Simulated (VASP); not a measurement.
# TlS (I4/mcm) in VASP: single point with r2SCAN

Aim: the single point of TlS with r2SCAN.

All numbers are computed with VASP 6.6.1; they aren't measurements. Logs are shortened: lines on timing, memory, paths and dates and some standing lists are left out, and cuts for length are marked.

## Step 1: The cell of the first run

It takes space group I4/mcm (No. 140, tetragonal). The conventional cell has a = 7.975 Å, b = 7.975 Å, c = 6.994 Å, α = 90.00°, β = 90.00°, γ = 90.00°. Within 3.5 Å of Tl (site symmetry -42m) lie 4 S at 2.58 Å and 2 Tl at 3.50 Å. Within 4.5 Å of Tl (site symmetry 422) lie 8 S at 3.44 Å and 6 Tl at 3.50 to 3.99 Å. Within 3.5 Å of S (site symmetry m2m) lie 6 Tl at 2.58 to 3.44 Å.

## Step 2: Single point, r2SCAN

POSCAR reads:

```
TlS
1.0
   -3.9874795600      3.9874795600      3.4970704100
    3.9874795600     -3.9874795600      3.4970704100
    3.9874795600      3.9874795600     -3.4970704100
Tl S
4 4
Direct
    0.7500000000      0.2500000000      0.5000000000
    0.2500000000      0.7500000000      0.5000000000
    0.2500000000      0.2500000000      0.0000000000
    0.7500000000      0.7500000000      0.0000000000
    0.6686324016      0.1686324016      0.8372648032
    0.1686324016      0.3313675984      0.5000000000
    0.3313675984      0.8313675984      0.1627351968
    0.8313675984      0.6686324016      0.5000000000
```

INCAR.step1 reads:

```
SYSTEM = TlS
ALGO = Normal
EDIFF = 1E-4
ENCUT = 520
GGA = PE
ISMEAR = -1
LASPH = .True.
LCHARG = .False.
LREAL = .False.
LWAVE = .True.
NBANDS = 48
NELM = 80
PREC = Accurate
SIGMA = 0.02
```

INCAR.step2 reads:

```
SYSTEM = TlS
ALGO = Normal
EDIFF = 1E-6
ENCUT = 520
ISIF = 2
ISMEAR = -1
ISTART = 1
LASPH = .True.
LCHARG = .True.
LELF = .True.
LMIXTAU = .True.
LREAL = .False.
LVHAR = .True.
LWAVE = .False.
METAGGA = R2SCAN
NBANDS = 48
NELM = 80
PREC = Accurate
SIGMA = 0.02
```

KPOINTS reads:

```
k-points
0
Gamma
  6 6 6
  0 0 0
```

Potentials or basis: VASP PAW PBE potentials, release 64 (Tl_d, S).

Command:

```sh
$ cat potpaw_PBE.64/Tl_d/POTCAR potpaw_PBE.64/S/POTCAR > POTCAR
$ cp INCAR.step1 INCAR
$ mpirun -np 1 vasp_std > vasp.out
$ cp INCAR.step2 INCAR
$ mpirun -np 1 vasp_std > vasp.out
```

OUTCAR:

```text
SYSTEM = TlS
   EDIFF = 1E-6
   ENCUT = 520
   ISIF = 2
   ISMEAR = -1
   ISTART = 1
   LASPH = .True.
   LREAL = .False.
   METAGGA = R2SCAN
   NELM = 80
   PREC = Accurate

 ion  position               nearest neighbor table
   1  0.750  0.250  0.500-   5 2.58   6 2.58   7 2.58   8 2.58   2 3.50   2 3.50   4 3.99   4 3.99
                             3 3.99   3 3.99
   2  0.250  0.750  0.500-   5 2.58   6 2.58   7 2.58   8 2.58   1 3.50   1 3.50   4 3.99   3 3.99
                             4 3.99   3 3.99
   3  0.250  0.250  0.000-   8 3.44   7 3.44   8 3.44   5 3.44   7 3.44   6 3.44   5 3.44   6 3.44
                             4 3.50   4 3.50   2 3.99   1 3.99   1 3.99   2 3.99
   4  0.750  0.750  0.000-   7 3.44   6 3.44   5 3.44   6 3.44   8 3.44   8 3.44   5 3.44   7 3.44
                             3 3.50   3 3.50   1 3.99   2 3.99   1 3.99   2 3.99
   5  0.669  0.169  0.837-   1 2.58   2 2.58   3 3.44   4 3.44   3 3.44   4 3.44
   6  0.169  0.331  0.500-   1 2.58   2 2.58   4 3.44   4 3.44   3 3.44   3 3.44
   7  0.331  0.831  0.163-   1 2.58   2 2.58   3 3.44   4 3.44   3 3.44   4 3.44
   8  0.831  0.669  0.500-   1 2.58   2 2.58   3 3.44   3 3.44   4 3.44   4 3.44

  LATTYP: Found a body centered tetragonal cell.
 ALAT       =     7.9749591200
 C/A-ratio  =     0.8770127489

  Lattice vectors:

 A1 = (  -3.9874795600,   3.9874795600,   3.4970704100)
 A2 = (   3.9874795600,  -3.9874795600,   3.4970704100)
 A3 = (   3.9874795600,   3.9874795600,  -3.4970704100)

Analysis of symmetry for initial positions (statically):
=====================================================================
 Subroutine PRICEL returns:
 Original cell was already a primitive cell.

 Routine SETGRP: Setting up the symmetry group for a
 body centered tetragonal supercell.

 Subroutine GETGRP returns: Found 16 space group operations
 (whereof  8 operations were pure point group operations)
 out of a pool of 16 trial point group operations.

The static configuration has the point symmetry C_4h.
 The point group associated with its full space group is D_4h.

Analysis of symmetry for dynamics (positions and initial velocities):
=====================================================================
 Subroutine PRICEL returns:
 Original cell was already a primitive cell.

 Routine SETGRP: Setting up the symmetry group for a
 body centered tetragonal supercell.

 Subroutine GETGRP returns: Found 16 space group operations
 (whereof  8 operations were pure point group operations)
 out of a pool of 16 trial point group operations.

The dynamic configuration has the point symmetry C_4h.
 The point group associated with its full space group is D_4h.

 Subroutine INISYM returns: Found 16 space group operations
 (whereof  8 operations are pure point group operations),
 and found     1 'primitive' translations

----------------------------------------------------------------------------------------

                                     Primitive cell

  volume of cell :     222.4136

  direct lattice vectors                    reciprocal lattice vectors
    -3.987479560  3.987479560  3.497070410     0.000000000  0.125392492  0.142976818
     3.987479560 -3.987479560  3.497070410     0.125392492  0.000000000  0.142976818
     3.987479560  3.987479560 -3.497070410     0.125392492  0.125392492  0.000000000

  length of vectors
     6.635471945  6.635471945  6.635471945     0.190172678  0.190172678  0.177331763

  position of ions in fractional coordinates (direct lattice)
     0.750000000  0.250000000  0.500000000
     0.250000000  0.750000000  0.500000000
     0.250000000  0.250000000  0.000000000
     0.750000000  0.750000000  0.000000000
     0.668632402  0.168632402  0.837264803
     0.168632402  0.331367598  0.500000000
     0.331367598  0.831367598  0.162735197
     0.831367598  0.668632402  0.500000000

  ion indices of the primitive-cell ions
   primitive index   ion index
                 1           1
                 2           2
                 3           3
                 4           4
                 5           5
                 6           6
                 7           7
                 8           8

----------------------------------------------------------------------------------------

 KPOINTS: k-points

Automatic generation of k-mesh.
 Grid dimensions read from file:
 generate k-points for:    6    6    6

 Generating k-lattice:

  Cartesian coordinates                     Fractional coordinates (reciprocal lattice)
     0.000000000  0.020898749  0.023829470     0.166666667  0.000000000  0.000000000
     0.020898749  0.000000000  0.023829470     0.000000000  0.166666667  0.000000000
     0.020898749  0.020898749  0.000000000     0.000000000  0.000000000  0.166666667

  Length of vectors
     0.031695446  0.031695446  0.029555294

  Shift w.r.t. Gamma in fractional coordinates (k-lattice)
     0.000000000  0.000000000  0.000000000

 Subroutine IBZKPT returns following result:
 ===========================================

 Found     30 irreducible k-points:

 Following reciprocal coordinates:
            Coordinates               Weight
  0.000000  0.000000  0.000000      1.000000
  0.166667 -0.000000  0.000000      8.000000
  0.333333 -0.000000  0.000000      8.000000
  0.500000 -0.000000  0.000000      4.000000
  0.166667  0.166667  0.000000      8.000000
  0.333333  0.166667  0.000000     16.000000
[... 16 lines left out ...]
 -0.333333 -0.333333  0.166667      8.000000
 -0.166667 -0.333333  0.166667      8.000000
 [... further k-points ...]
   k-points           NKPTS =     30   k-points in BZ     NKDIM =     30   number of bands    NBANDS=     48
   number of dos      NEDOS =    301   number of ions     NIONS =      8
   total plane-waves  NPLWV = 125000
   dimension x,y,z NGX =    50 NGY =   50 NGZ =   50
   dimension x,y,z NGXF=   100 NGYF=  100 NGZF=  100
   ions per type =               4   4
   NGX,Y,Z   is equivalent  to a cutoff of  12.53, 12.53, 12.53 a.u.
   NGXF,Y,Z  is equivalent  to a cutoff of  25.05, 25.05, 25.05 a.u.
 SYSTEM =  TlS
   PREC   = accura    normal or accurate (medium, high low for compatibility)
   ISTART =      1    job   : 0-new  1-cont  2-samecut
   ICHARG =      0    charge: 1-file 2-atom 10-const
   ISPIN  =      1    spin polarized calculation?
   LNONCOLLINEAR =      F non collinear calculations
   LSORBIT =      F    spin-orbit coupling
   LASPH  =      T    aspherical Exc in radial PAW
   ENCUT  =  520.0 eV  38.22 Ry    6.18 a.u.  12.34 12.34 12.34*2*pi/ulx,y,z
   NELM   =     80;   NELMIN=  2; NELMDL=  0     # of ELM steps
   EDIFF  = 0.1E-05   stopping-criterion for ELM
   LREAL  =      F    real-space projection
   EDIFFG = 0.1E-04   stopping-criterion for IOM
   NSW    =      0    number of steps for IOM
   IBRION =     -1    ionic relax: 0-MD 1-quasi-New 2-CG
   NFREE  =      0    steps in history (QN), initial steepest desc. (CG)
   ISIF   =      2    stress and relaxation
   ISYM   =      2    0-nonsym 1-usesym 2-fastsym
   POTIM  = 0.5000    time-step for ionic-motion
   TEBEG  =    0.0;   TEEND  =   0.0 temperature during run
   PSTRESS=    0.0 pullay stress
   NELECT =      76.0000    total number of electrons
   NUPDOWN=      -1.0000    fix difference up-down
   EMIN   =  10.00;   EMAX   =-10.00  energy-range for DOS
   EFERMI =   0.00;   METHOD = LEGACY
   ISMEAR =    -1;   SIGMA  =   0.02  broadening in eV -4-tet -1-fermi 0-gaus
   EFERMI_NEDOS =   21; number of points for ismear=-14 and -15
   IALGO  =     38    algorithm
   IMIX   =      4    mixing-type and parameters
     AMIX     =   0.40;   BMIX     =  1.00
     AMIX_MAG =   1.60;   BMIX_MAG =  1.00
  volume/ion in A,a.u.               =      27.80       187.62
  Fermi-wavevector in a.u.,A,eV,Ry     =   1.144526  2.162840 17.822807  1.309939
  Thomas-Fermi vector in A             =   2.281217
   LORBIT       =      0    0 simple, 1 ext, 2 COOP (PROOUT), +10 PAW based schemes
   METAGGA = R2SCAN    functional components
   LHFCALC =     F    Hartree Fock is set to
   AEXX    =    0.0000 exact exchange contribution
   IVDW    =     0    specifies the selected vdW correction
   LEPSILON=     F    determine dielectric tensor
   LRPA    =     F    only Hartree local field effects (RPA)
 non-spin polarized calculation
  energy-cutoff  :      520.00
  volume of cell :      222.41
 maximum number of plane-waves:      6012
 NGX is ok and might be reduce to    50
   NGX = 25   NGY = 25   NGZ = 25

 number of electron      75.9999993 magnetization

 Free energy of the ion-electron system (eV)
  ---------------------------------------------------
  ext. energy  EPLUGINS =         0.00000000
  ---------------------------------------------------
  free energy    TOTEN  =      -247.28461395 eV

  energy without entropy =     -247.28461395  energy(sigma->0) =     -247.28461395

 E-fermi :   4.0091     XC(G=0):  -9.7095

 val. band max:        3.6277904633   @ k =   0.5000   0.5000   0.5000
 cond. band min:       4.6984885931   @ k =   0.3333   0.3333   0.1667
 fundamental gap:      1.0706981298
 Fermi energy:         4.0091461627

 k-point     1 :       0.0000    0.0000    0.0000
  band No.  band energies     occupation
      1      -9.7915      2.00000
      2      -9.4328      2.00000
      3      -9.4328      2.00000
      4      -9.2789      2.00000
      5      -7.9482      2.00000
      6      -7.8695      2.00000
[... 40 lines left out ...]
     47       9.1852      0.00000
     48      10.8471      0.00000

 k-point     2 :       0.1667   -0.0000    0.0000
  band No.  band energies     occupation
      1      -9.7315      2.00000
      2      -9.4308      2.00000
      3      -9.4268      2.00000
      4      -9.2792      2.00000
      5      -7.9345      2.00000
      6      -7.8461      2.00000
[... 1114 lines left out ...]
 k-point    24 :      -0.1667   -0.3333    0.1667
  band No.  band energies     occupation
      1      -9.4780      2.00000
      2      -9.4316      2.00000
      3      -9.4202      2.00000
      4      -9.3249      2.00000
      5      -7.9191      2.00000
      6      -7.9190      2.00000
[... 40 lines left out ...]
     47       9.2620      0.00000
     48       9.3275      0.00000

 [... further k-points ...]

------------------------ aborting loop because EDIFF is reached ----------------------------------------

  FORCE on cell =-STRESS in cart. coord.  units (eV):
  Direction    XX          YY          ZZ          XY          YZ          ZX
  --------------------------------------------------------------------------------------
  -------------------------------------------------------------------------------------
  Total       -1.3281937     -1.3281937     -2.1083544      0.0000000      0.0000000      0.0000000
  in kB       -9.5677695     -9.5677695    -15.1877304      0.0000000      0.0000000      0.0000000
  external PRESSURE =     -11.4410898 kB  Pullay stress =       0.0000000 kB

 VOLUME and BASIS-vectors are now :
 -----------------------------------------------------------------------------
  energy-cutoff  :      520.00
  volume of cell :      222.41
      direct lattice vectors                 reciprocal lattice vectors
    -3.987479560  3.987479560  3.497070410     0.000000000  0.125392492  0.142976818
     3.987479560 -3.987479560  3.497070410     0.125392492  0.000000000  0.142976818
     3.987479560  3.987479560 -3.497070410     0.125392492  0.125392492  0.000000000

 POSITION                                       TOTAL-FORCE (eV/Angst)
 -----------------------------------------------------------------------------------
      0.00000      3.98748      1.74854        -0.000000      0.000000     -0.000000
      3.98748      0.00000      1.74854        -0.000000      0.000000     -0.000000
      0.00000      0.00000      1.74854         0.000000     -0.000000     -0.000000
      0.00000      0.00000      5.24561        -0.000000     -0.000000     -0.000000
      1.34484      5.33232      0.00000        -0.003704     -0.003704      0.000000
      2.64264      1.34484      0.00000         0.003704     -0.003704     -0.000000
      2.64264     -1.34484      3.49707         0.003704      0.003704     -0.000000
      1.34484      2.64264      3.49707        -0.003704      0.003704     -0.000000
 -----------------------------------------------------------------------------------
    total drift:                               -0.000000      0.000000     -0.000000

  FREE ENERGIE OF THE ION-ELECTRON SYSTEM (eV)
  ---------------------------------------------------
  free  energy   TOTEN  =      -247.2846139526 eV

  energy  without entropy=     -247.2846139525  energy(sigma->0) =     -247.28461395
```

It took 50 min on 1 thread of Intel Xeon 8259CL, shared host; peak memory 0.52 GiB.

Results:

```yaml
Free_energy: -247.2846 eV
Pressure: -1.1 GPa
Largest_force: 0.005 eV/Å
Band_gap_on_the_k_mesh: 1.07 eV (least direct gap 1.43 eV)
```

Forces on the atoms (eV/Å):
```
Tl   0.000  0.000  0.000
Tl   0.000  0.000  0.000
Tl   0.000  0.000  0.000
Tl   0.000  0.000  0.000
S   -0.004 -0.004  0.000
S    0.004 -0.004  0.000
S    0.004  0.004  0.000
S   -0.004  0.004  0.000
```

Caveat: the PAW data sets were made with another functional, which shifts forces and pressure a little; spin-orbit coupling is left out, which moves the levels of the heavy elements.
